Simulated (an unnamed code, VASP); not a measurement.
**Be in two plane-wave programs**

Wanted: the spread between two codes on one cell, functional and k mesh. The cell is taken from a series of runs on this material, whose earlier steps may have relaxed, scaled, displaced or heated it; both programs get it as it stands.

Main program and level: unnamed code; plane waves, with VASP 6.6.1 beside it; PBEsol.

This is not the structure that Be takes at ambient pressure and room temperature (hexagonal, No. 194); it is a model or a phase of other conditions.

### Step 1. The starting structure

The structure is tetragonal, space group P4_2/mnm (No. 136). Conventional cell: a = 3.747 Å, b = 3.747 Å, c = 2.281 Å, α = 90.00°, β = 90.00°, γ = 90.00°. Nearest to Be lie 11 Be at 2.15 to 2.28 Å.

As a file:

```cif
data_structure
_symmetry_space_group_name_H-M 'P 1'
_symmetry_Int_Tables_number 1
_cell_length_a 3.7468
_cell_length_b 3.7468
_cell_length_c 2.2813
_cell_angle_alpha 90.000
_cell_angle_beta 90.000
_cell_angle_gamma 90.000
_cell_volume 32.03
loop_
_atom_site_label
_atom_site_type_symbol
_atom_site_fract_x
_atom_site_fract_y
_atom_site_fract_z
_atom_site_occupancy
Be1 Be 0.29741 0.29741 0.00000 1
Be2 Be 0.70259 0.70259 0.00000 1
Be3 Be 0.20259 0.79741 0.50000 1
Be4 Be 0.79741 0.20259 0.50000 1
```

### Step 2. The unnamed code: relaxation of cell and atoms, PBEsol, pair 1

Unnamed-code runs on norm-conserving files, of PseudoDojo where its log says so.

The relaxed volume is the usual yardstick between codes: in a stiff, nearly cubic crystal its relative difference is about their pressure difference at one cell divided by the bulk modulus.

File input.yaml:

```yaml
crystal:
  lattice:
    - [3.746814, 0.0, 0.0]
    - [0.0, 3.746814, 0.0]
    - [0.0, 0.0, 2.28128]
  atoms:
    - { symbol: Be, position: [0.297408, 0.297408, 0.0] }
    - { symbol: Be, position: [0.702592, 0.702592, 0.0] }
    - { symbol: Be, position: [0.202592, 0.797408, 0.5] }
    - { symbol: Be, position: [0.797408, 0.202592, 0.5] }
kpoints:
  mp_grid: { grid: [12, 12, 18] }
hamiltonian:
  xc: pbesol
  pseudopotentials: { kind: nc }
scf:
  occupations: { method: gaussian, width: 0.1 }
output:
  forces: true
  stress: true
  eigenvalues: true
  write_density: true
  write_potential: true
  elf: true
  volumetric_format: npy
relax:
  adjacent_minimum: "off"
  f_tol: 0.005
  max_steps: 80
  cell: { stress_tol: 0.05 }
```

Run with:

```console
dft run input.yaml --threads 4 --pin off --max-ram 7168MiB --backend cpu --events-out ev --progress --plain --runs-dir out
```

Numbers of over 12 decimals in the logs are rounded to 6 here.

Log:

```text
Engine: dft, aarch64-unknown-linux-gnu
Pseudopotentials: kind: nc
Pseudopotential: Be, nc, valence charge 4, recommended cutoff 1197.300995 eV (normal), Be.nc.paw (PseudoDojo's, or run here from an input of PseudoDojo's: the run reads no file of this project's for it)
Functional definition: PBEsol
  exchange = pbesol_x
  correlation = pbesol_c
Crystal: 4 atoms, lattice volume = 32.026 Å³
Basis set: ecut = 1197.300995 eV, 3041 PW (Γ), exchange–correlation on 90×90×54 points (8 copies of the dense FFT grid, shifted against one another)
Bands: 12, of which v1, the nominal top of the filled ones, is band 8 counted from 1 (7 counted from 0)
Symmetry: 16 space group operations
Space group: P42/mnm (ITA 136), of the structure as read, at distance tolerance 3.2e-5 Å
k-points: 280 of 2592
Non-local potential: Be, projectors of the file, l = 0: 2, l = 1: 2
Initial density: superposition of atomic densities (chi_scale 0.1, normalization cell)
Initial wavefunctions: pseudopotential atomic-orbital guess
Functional: x = pbesol(κ = 0.804, μ = 0.123457), c = pbesol(β = 0.046)
SCF iter   1: F=—  HF=-1510.914439 eV  |F-HF|=—  |Δ(HF+E_count)|=         —  Δρ=3.86e-2  dr2=1.07e-1  ethr=3.10e-3  ⟨swp⟩=5.3  Hψ=21461  notcnv=0
preconditioner: auto → none  [metal: Δε(μ)=0.003 eV  Ē_g=9.445 eV  σ=0.100 eV  W_gap=0.02  n_scr=8 (ndim 8)  ℏωp=18.6 eV  f_vac=0.000  D(μ)=0.45/eV (n_scr^D=0)  sad-step TF]
SCF iter   2: F=—  HF=-1510.894917 eV  |F-HF|=—  |Δ(HF+E_count)|=   1.95e-2  Δρ=2.03e-2  dr2=3.93e-2  ethr=6.71e-4  ⟨swp⟩=1.0  Hψ=5609  notcnv=0
SCF iter   3: F=—  HF=-1510.882647 eV  |F-HF|=—  |Δ(HF+E_count)|=   1.23e-2  Δρ=1.62e-3  dr2=7.74e-5  ethr=2.46e-4  ⟨swp⟩=2.1  Hψ=4401  notcnv=0
SCF iter   4: F=—  HF=-1510.882652 eV  |F-HF|=—  |Δ(HF+E_count)|=   4.70e-6  Δρ=1.07e-4  dr2=6.48e-7  ethr=4.84e-7  ⟨swp⟩=1.2  Hψ=3558  notcnv=0
SCF iter   5: F=-1510.882652 eV  HF=-1510.882652 eV  |F-HF|=1.98e-11  |Δ(HF+E_count)|=   3.10e-8  Δρ=4.23e-6  dr2=1.45e-9  ethr=6.25e-10  ⟨swp⟩=9.9  Hψ=22742  notcnv=0
SCF 1 converged in 5 iterations: F = -1510.882652 eV  dr2 = 1.45e-9
relax step   1: F+E_penalty+E_count = -1510.88265164 eV  Δ(F+E_penalty+E_count) = +0.000e0 eV  max|allowed force component| = 1.523e-3 eV/Å  Δτ_max = 0.0000 Å  P = -0.433 GPa  Ω = 32.026 Å³  (5 SCF iters, dr2 threshold 1.00e-7 eV, accepted)
[...]
relax step   2: F+E_penalty+E_count = -1510.88442181 eV  Δ(F+E_penalty+E_count) = -1.770e-3 eV  max|allowed force component| = 1.088e-2 eV/Å  Δτ_max = 0.0017 Å  P = -0.136 GPa  Ω = 31.964 Å³  energy of the carried Pulay correction = +1.751e-5 eV  (3 SCF iters, dr2 threshold 4.00e-7 eV, accepted)
[...]
relax step   3: F+E_penalty+E_count = -1510.88454290 eV  Δ(F+E_penalty+E_count) = -1.211e-4 eV  max|allowed force component| = 3.081e-3 eV/Å  Δτ_max = 0.0021 Å  P = -0.011 GPa  Ω = 31.939 Å³  energy of the carried Pulay correction = +2.458e-5 eV  (3 SCF iters, dr2 threshold 2.35e-7 eV, accepted)
[...]
relax step   4: F+E_penalty+E_count = -1510.88452738 eV  Δ(F+E_penalty+E_count) = +1.552e-5 eV  max|allowed force component| = 3.073e-3 eV/Å  Δτ_max = 0.0000 Å  P = -0.013 GPa  Ω = 31.939 Å³  stress off target by 3.50e-2 GPa  SCF on the basis re-selected at this cell (its energy is not comparable with the rows above)  (3 SCF iters)
basis re-selected at this cell: Δ(F+E_penalty+E_count) = +1.552e-5 eV, ΔP = -0.002 GPa vs the last step (what re-selecting the basis moved, of the pressure what is left beyond the Pulay correction that the steps carried, after the strain that the cell walked since its last selection, with what the two solves' SCF thresholds leave and, on support functions, any second-order correction that the steps lacked; it is no m [...]
SCF converged after 3 iterations
Free energy (F): -1510.884527 eV
Harris-Foulkes:  -1510.884527 eV  (|F-HF|=2.96e-12)
Internal energy: -1510.882421 eV  (E = F + TS)
E sigma→0 (E₀):  -1510.883474 eV
Entropy (-TS):   -0.002106 eV (-0.527 meV/atom)
Fermi energy:    8.512426 eV
--- Per-component energies (eV) ---
  E_band       = -694.288531
  E_kinetic    = 946.661822
  E_local      = -653.918693  (includes V_loc(G=0)·N_el)
  E_nonlocal   = -1107.729482
  E_hartree    = 229.443127
  E_xc         = -260.421043
  E_vxc        = -338.188429  (∫ρ·V_xc dr)
  E_ewald      = -664.918152
  E_smearing   = -0.002106  (= −TS)
  E_closure    = -0.000000  (closes the sum)
  Σ components = -1510.884527   (vs F -1510.884527, Δ=0.00e0)
--- Forces (eV/Å), atoms counted from 1 ---
  atom   1  Be     0.00307314     0.00307314    -0.00000000
  atom   2  Be    -0.00307314    -0.00307314     0.00000000
  atom   3  Be    -0.00307314     0.00307314    -0.00000000
  atom   4  Be     0.00307314    -0.00307314     0.00000000
  max |Σ_I F_I| component: 1.39e-17 eV/Å
--- Stress (GPa, compression-positive) ---
       -0.035017      -0.000000       0.000000
       -0.000000      -0.035017       0.000000
        0.000000       0.000000       0.031764
  P = ⅓ Tr σ = -0.0128 GPa (-0.128 kbar)
--- Band table (eV; the first three rows and the last of 280) ---
  k-point 0: bands = [... 4 lower, -2.6144, 3.5076, 4.0943, 7.4433, 7.4433, 13.3169, 13.3169, 15.8158]
  k-point 1: bands = [... 4 lower, -2.5482, 3.5929, 4.1829, 7.4942, 7.4942, 13.3626, 13.3626, 15.8853]
  k-point 2: bands = [... 4 lower, -2.3495, 3.8481, 4.4487, 7.6438, 7.6438, 13.4993, 13.4993, 14.5978]
  k-point 279: bands = [... 4 lower, 4.7925, 4.7925, 5.1540, 5.1540, 10.4050, 10.4050, 10.4199, 10.4199]
--- Relaxed structure (3 steps of the walk, 3 accepted, 1 SCFs on fresh bases) ---
  F+E_penalty+E_count = -1510.88452738 eV   max|allowed force component| = 3.073e-3 eV/Å   (the final SCF, on the basis selected at the relaxed cell)
  cell:  # Å, volume = 31.9387 Å³
    - [3.756162, 0, 0]
    - [0, 3.756162, 0]
    - [0, 0, 2.263754]
  atoms:
    - { symbol: Be, position: [0.298112, 0.298112, 0] }
    - { symbol: Be, position: [0.701888, 0.701888, 0] }
    - { symbol: Be, position: [0.201888, 0.798112, 0.500000] }
    - { symbol: Be, position: [0.798112, 0.201888, 0.500000] }
```

The job ended after 26 s (4 threads of Arm Neoverse V1, shared host; peak memory 0.68 GiB).

### Step 3. VASP: relaxation of cell and atoms, PBEsol, pair 1

The same cell, functional, mesh and smearing now go to VASP, with its own data sets.

Lines of VASP's logs that name or quote its potential files are left out.

File INCAR:

```
SYSTEM = Be
PREC = Accurate
ENCUT = 600
EDIFF = 1E-07
NELM = 120
ISMEAR = 0
SIGMA = 0.1
LREAL = .FALSE.
ALGO = Normal
GGA = PS
NBANDS = 10
LORBIT = 11
LWAVE = .FALSE.
LCHARG = .FALSE.
ISIF = 3
IBRION = 2
NSW = 80
EDIFFG = -0.005
LASPH = .TRUE.
GGA_COMPAT = .FALSE.
NELMIN = 4
KPAR = 2
```

File POSCAR:

```
Be
1.0
    3.7468140000      0.0000000000      0.0000000000
    0.0000000000      3.7468140000      0.0000000000
    0.0000000000      0.0000000000      2.2812800000
Be
4
Direct
    0.2974078777      0.2974078777      0.0000000000
    0.7025921223      0.7025921223      0.0000000000
    0.2025921223      0.7974078777      0.5000000000
    0.7974078777      0.2025921223      0.5000000000
```

File KPOINTS:

```
Automatic mesh
0
Gamma
12 12 18
0 0 0
```

The projector-augmented-wave data sets are Be (PBE family, release 64).

Run with:

```console
mpirun -np 2 vasp_std
```

Log:

```text
[banner, memory and clock lines left out]
running    2 mpi-ranks, on    1 nodes
 distrk:  each k-point on    1 cores,    2 groups
 distr:  one band on    1 cores,    1 groups

 POSCAR found type information on POSCAR Be
 POSCAR found :  1 types and       4 ions
|                                                                             |
|               ----> ADVICE to this user running VASP <----                  |
|                                                                             |
|     You enforced a specific xc type in the INCAR file but a different       |
|     [... a line on the potential file left out ...]
|     I HOPE YOU KNOW WHAT YOU ARE DOING!                                     |
|                                                                             |

 LDA part: xc-table for (Slater+PW92), standard interpolation
 POSCAR, INCAR and KPOINTS ok, starting setup
 FFT: planning ... GRIDC
 FFT: planning ... GRID_SOFT
 FFT: planning ... GRID
 WAVECAR not read
 entering main loop
       N       E                     dE             d eps       ncg     rms          rms(c)
DAV:   1     0.760273796805E+00    0.76027E+00   -0.37314E+03  5600   0.753E+02
DAV:   2    -0.154606297562E+02   -0.16221E+02   -0.15540E+02  8052   0.115E+02
DAV:   3    -0.158566846092E+02   -0.39605E+00   -0.39134E+00  7922   0.127E+01
DAV:   4    -0.158581885458E+02   -0.15039E-02   -0.15032E-02  7686   0.726E-01
DAV:   5    -0.158581918992E+02   -0.33534E-05   -0.33533E-05  7078   0.307E-02    0.178E+00
DAV:   6    -0.158050721213E+02    0.53120E-01   -0.12619E-02  6838   0.984E-01    0.107E+00
DAV:   7    -0.157834593092E+02    0.21613E-01   -0.18995E-02  6896   0.102E+00    0.774E-02
DAV:   8    -0.157834267349E+02    0.32574E-04   -0.66280E-04  6704   0.179E-01    0.122E-02
DAV:   9    -0.157834257991E+02    0.93576E-06   -0.32266E-06  8568   0.152E-02    0.375E-03
DAV:  10    -0.157834262177E+02   -0.41857E-06   -0.85574E-08  5782   0.207E-03    0.571E-04
DAV:  11    -0.157834262559E+02   -0.38221E-07   -0.87104E-09  3758   0.653E-04
   1 F= -.15783426E+02 E0= -.15782315E+02  d E =-.157834E+02
[...]
2 F= -.15785196E+02 E0= -.15784135E+02  d E =-.176988E-02
[...]
3 F= -.15785327E+02 E0= -.15784274E+02  d E =-.190080E-02
[...]
4 F= -.15785462E+02 E0= -.15784410E+02  d E =-.134509E-03
[...]
5 F= -.15785541E+02 E0= -.15784488E+02  d E =-.213691E-03
[...]
6 F= -.15785545E+02 E0= -.15784492E+02  d E =-.217678E-03
 curvature:  -1.46 expect dE=-0.445E-04 dE for cont linesearch -0.187E-09
 trial: gam= 0.19198 g(F)=  0.104E-04 g(S)=  0.201E-04 ort = 0.145E-06 (trialstep = 0.141E+01)
 search vector abs. value=  0.366E-04
 bond charge predicted
       N       E                     dE             d eps       ncg     rms          rms(c)
DAV:   1    -0.157855665613E+02   -0.21861E-04   -0.50845E-04  5666   0.154E-01    0.491E-03
DAV:   2    -0.157855666649E+02   -0.10365E-06   -0.34414E-06  8282   0.160E-02    0.286E-03
DAV:   3    -0.157855669369E+02   -0.27197E-06   -0.34028E-07  6500   0.349E-03    0.390E-04
DAV:   4    -0.157855670137E+02   -0.76762E-07   -0.12873E-08  3288   0.845E-04
   7 F= -.15785567E+02 E0= -.15784518E+02  d E =-.222828E-04
 trial-energy change:   -0.000022  1 .order   -0.000021   -0.000043    0.000000
 step:   1.4014(harm=  1.4001)  dis= 0.00057  next Energy=   -15.785567 (dE=-0.223E-04)
 reached required accuracy - stopping structural energy minimisation
```

Parts of OUTCAR (step 3):

```text
ion  position               nearest neighbor table
   1  0.297  0.297  0.000-   2 2.15   3 2.22   4 2.22   3 2.22   4 2.22   3 2.22   3 2.22   4 2.22
                             4 2.22
   2  0.703  0.703  0.000-   1 2.15   3 2.22   4 2.22   3 2.22   4 2.22   4 2.22   4 2.22   3 2.22
                             3 2.22
   3  0.203  0.797  0.500-   4 2.15   2 2.22   1 2.22   1 2.22   2 2.22   1 2.22   1 2.22   2 2.22
                             2 2.22
   4  0.797  0.203  0.500-   3 2.15   2 2.22   1 2.22   1 2.22   2 2.22   2 2.22   2 2.22   1 2.22
                             1 2.22

  LATTYP: Found a simple tetragonal cell.
 ALAT       =     3.7468140000
 C/A-ratio  =     0.6088586196

 Subroutine GETGRP returns: Found 16 space group operations
 (whereof  8 operations were pure point group operations)

The static configuration has the point symmetry D_2h.
 The point group associated with its full space group is D_4h.

 Found    280 irreducible k-points:

   k-points           NKPTS =    280   k-points in BZ     NKDIM =    280   number of bands    NBANDS=     10

   dimension x,y,z NGX =    30 NGY =   30 NGZ =   18
   dimension x,y,z NGXF=    60 NGYF=   60 NGZF=   36

   ENCUT  =  600.0 eV  44.10 Ry    6.64 a.u.   7.48  7.48  4.56*2*pi/ulx,y,z

   NELECT =       8.0000    total number of electrons

 k-points in reciprocal lattice and weights: Automatic mesh
   0.00000000  0.00000000  0.00000000       0.000
   0.08333333  0.00000000  0.00000000       0.002
   0.16666667  0.00000000  0.00000000       0.002
   0.25000000  0.00000000  0.00000000       0.002
   0.33333333  0.00000000  0.00000000       0.002
   0.41666667  0.00000000  0.00000000       0.002
   0.50000000  0.00000000  0.00000000       0.001
   0.08333333  0.08333333  0.00000000       0.002
   0.16666667  0.08333333  0.00000000       0.003
[...]
0.50000000  0.41666667  0.50000000       0.002
   0.50000000  0.50000000  0.50000000       0.000

 average (electrostatic) potential at core
       1 -32.8927       2 -32.8927       3 -32.8927       4 -32.8927

 E-fermi :   6.7940

 k-point     1 :       0.0000    0.0000    0.0000
  band No.  band energies     occupation
      1      -4.3474      2.00000
      2       1.7847      2.00000
      3       2.3717      2.00000
      4       5.7269      2.00000
      5       5.7269      2.00000
      6      11.6098      0.00000
      7      11.6098      0.00000
      8      14.0975      0.00000
      9      16.3955      0.00000
     10      17.3215      0.00000

 k-point     2 :       0.0833    0.0000    0.0000
  band No.  band energies     occupation
      1      -4.2931      2.00000
      2       1.5770      2.00000
      3       2.2527      2.00000
      4       5.7092      2.00000
      5       6.1664      2.00000
      6      10.9997      0.00000
      7      11.5383      0.00000
      8      14.8536      0.00000
      9      16.4620      0.00000
     10      17.5990      0.00000

 k-point     3 :       0.1667    0.0000    0.0000
  band No.  band energies     occupation
      1      -4.1298      2.00000
      2       0.8526      2.00000
      3       2.3358      2.00000
      4       5.6405      2.00000
      5       7.0868      0.00003
      6       9.9952      0.00000
      7      11.4486      0.00000
      8      16.2945      0.00000
      9      16.6611      0.00000
    ...

  Total        0.0000314      0.0000314     -0.0008282     -0.0000000      0.0000000      0.0000000
  in kB        0.0015796      0.0015796     -0.0416474     -0.0000000      0.0000000      0.0000000
  external PRESSURE =      -0.0128294 kB  Pullay stress =       0.0000000 kB

  energy-cutoff  :      600.00
  volume of cell :       31.86
      direct lattice vectors                 reciprocal lattice vectors
     3.752914301  0.000000000  0.000000000     0.266459588 -0.000000000  0.000000000
     0.000000000  3.752914301  0.000000000    -0.000000000  0.266459588  0.000000000
     0.000000000  0.000000000  2.262079940     0.000000000  0.000000000  0.442071026

 POSITION                                       TOTAL-FORCE (eV/Angst)
 -----------------------------------------------------------------------------------
      1.11904      1.11904      2.26208        -0.000093     -0.000093     -0.000000
      2.63388      2.63388      0.00000         0.000093      0.000093      0.000000
      0.75742      2.99549      1.13104         0.000093     -0.000093      0.000000
      2.99549      0.75742      1.13104        -0.000093      0.000093      0.000000
 -----------------------------------------------------------------------------------
    total drift:                                0.000000     -0.000000     -0.000000

  FREE ENERGIE OF THE ION-ELECTRON SYSTEM (eV)
  ---------------------------------------------------
  free  energy   TOTEN  =       -15.7855670137 eV

  energy  without entropy=      -15.7834699281  energy(sigma->0) =      -15.78451847

 reached required accuracy - stopping structural energy minimisation

 total charge
# of ion       s       p       d       tot
------------------------------------------
    1        0.409   0.768   0.000   1.177
    2        0.409   0.768   0.000   1.177
    3        0.409   0.768   0.000   1.177
    4        0.409   0.768   0.000   1.177
--------------------------------------------------
tot          1.636   3.070   0.000   4.706

[... 3 further parts left out ...]
```

### Step 4. Differences

Known differences besides the potentials themselves: the data sets hold 16 valence electrons in the unnamed code (on norm-conserving files, of PseudoDojo where its log says so) and 8 in VASP; the cutoff is 1197.3 eV in the unnamed code and 600 eV in VASP; the unnamed code adds a Pulay correction to the stress that steers its cell, VASP none. Total energies have different zeros and are not compared.

The two programs side by side:

```csv
quantity,unnamed code,VASP,difference
volume (Å³),31.94,31.86,+0.25 %
"edge a after relaxation, in the typed setting (Å)",3.756,3.753,+0.09 %
"edge c after relaxation, in the typed setting (Å)",2.264,2.262,+0.08 %
```

(Part 1 of 2 ends here.)

[Lines on the potential files, build, host, timing and source positions are cut from VASP's logs without a mark.]

[Logs are printed without paths, hosts, clocks, repeated set-up lines and the standing remarks that a program may print on its own settings, such as how far it seeks lower states.]

[Hosts, paths, dates, database ids (printed as entryN), source tags and the programs' standing remarks are cut or masked in the printed files.]

[VASP runs that did not converge can be left out without a line of their own.]
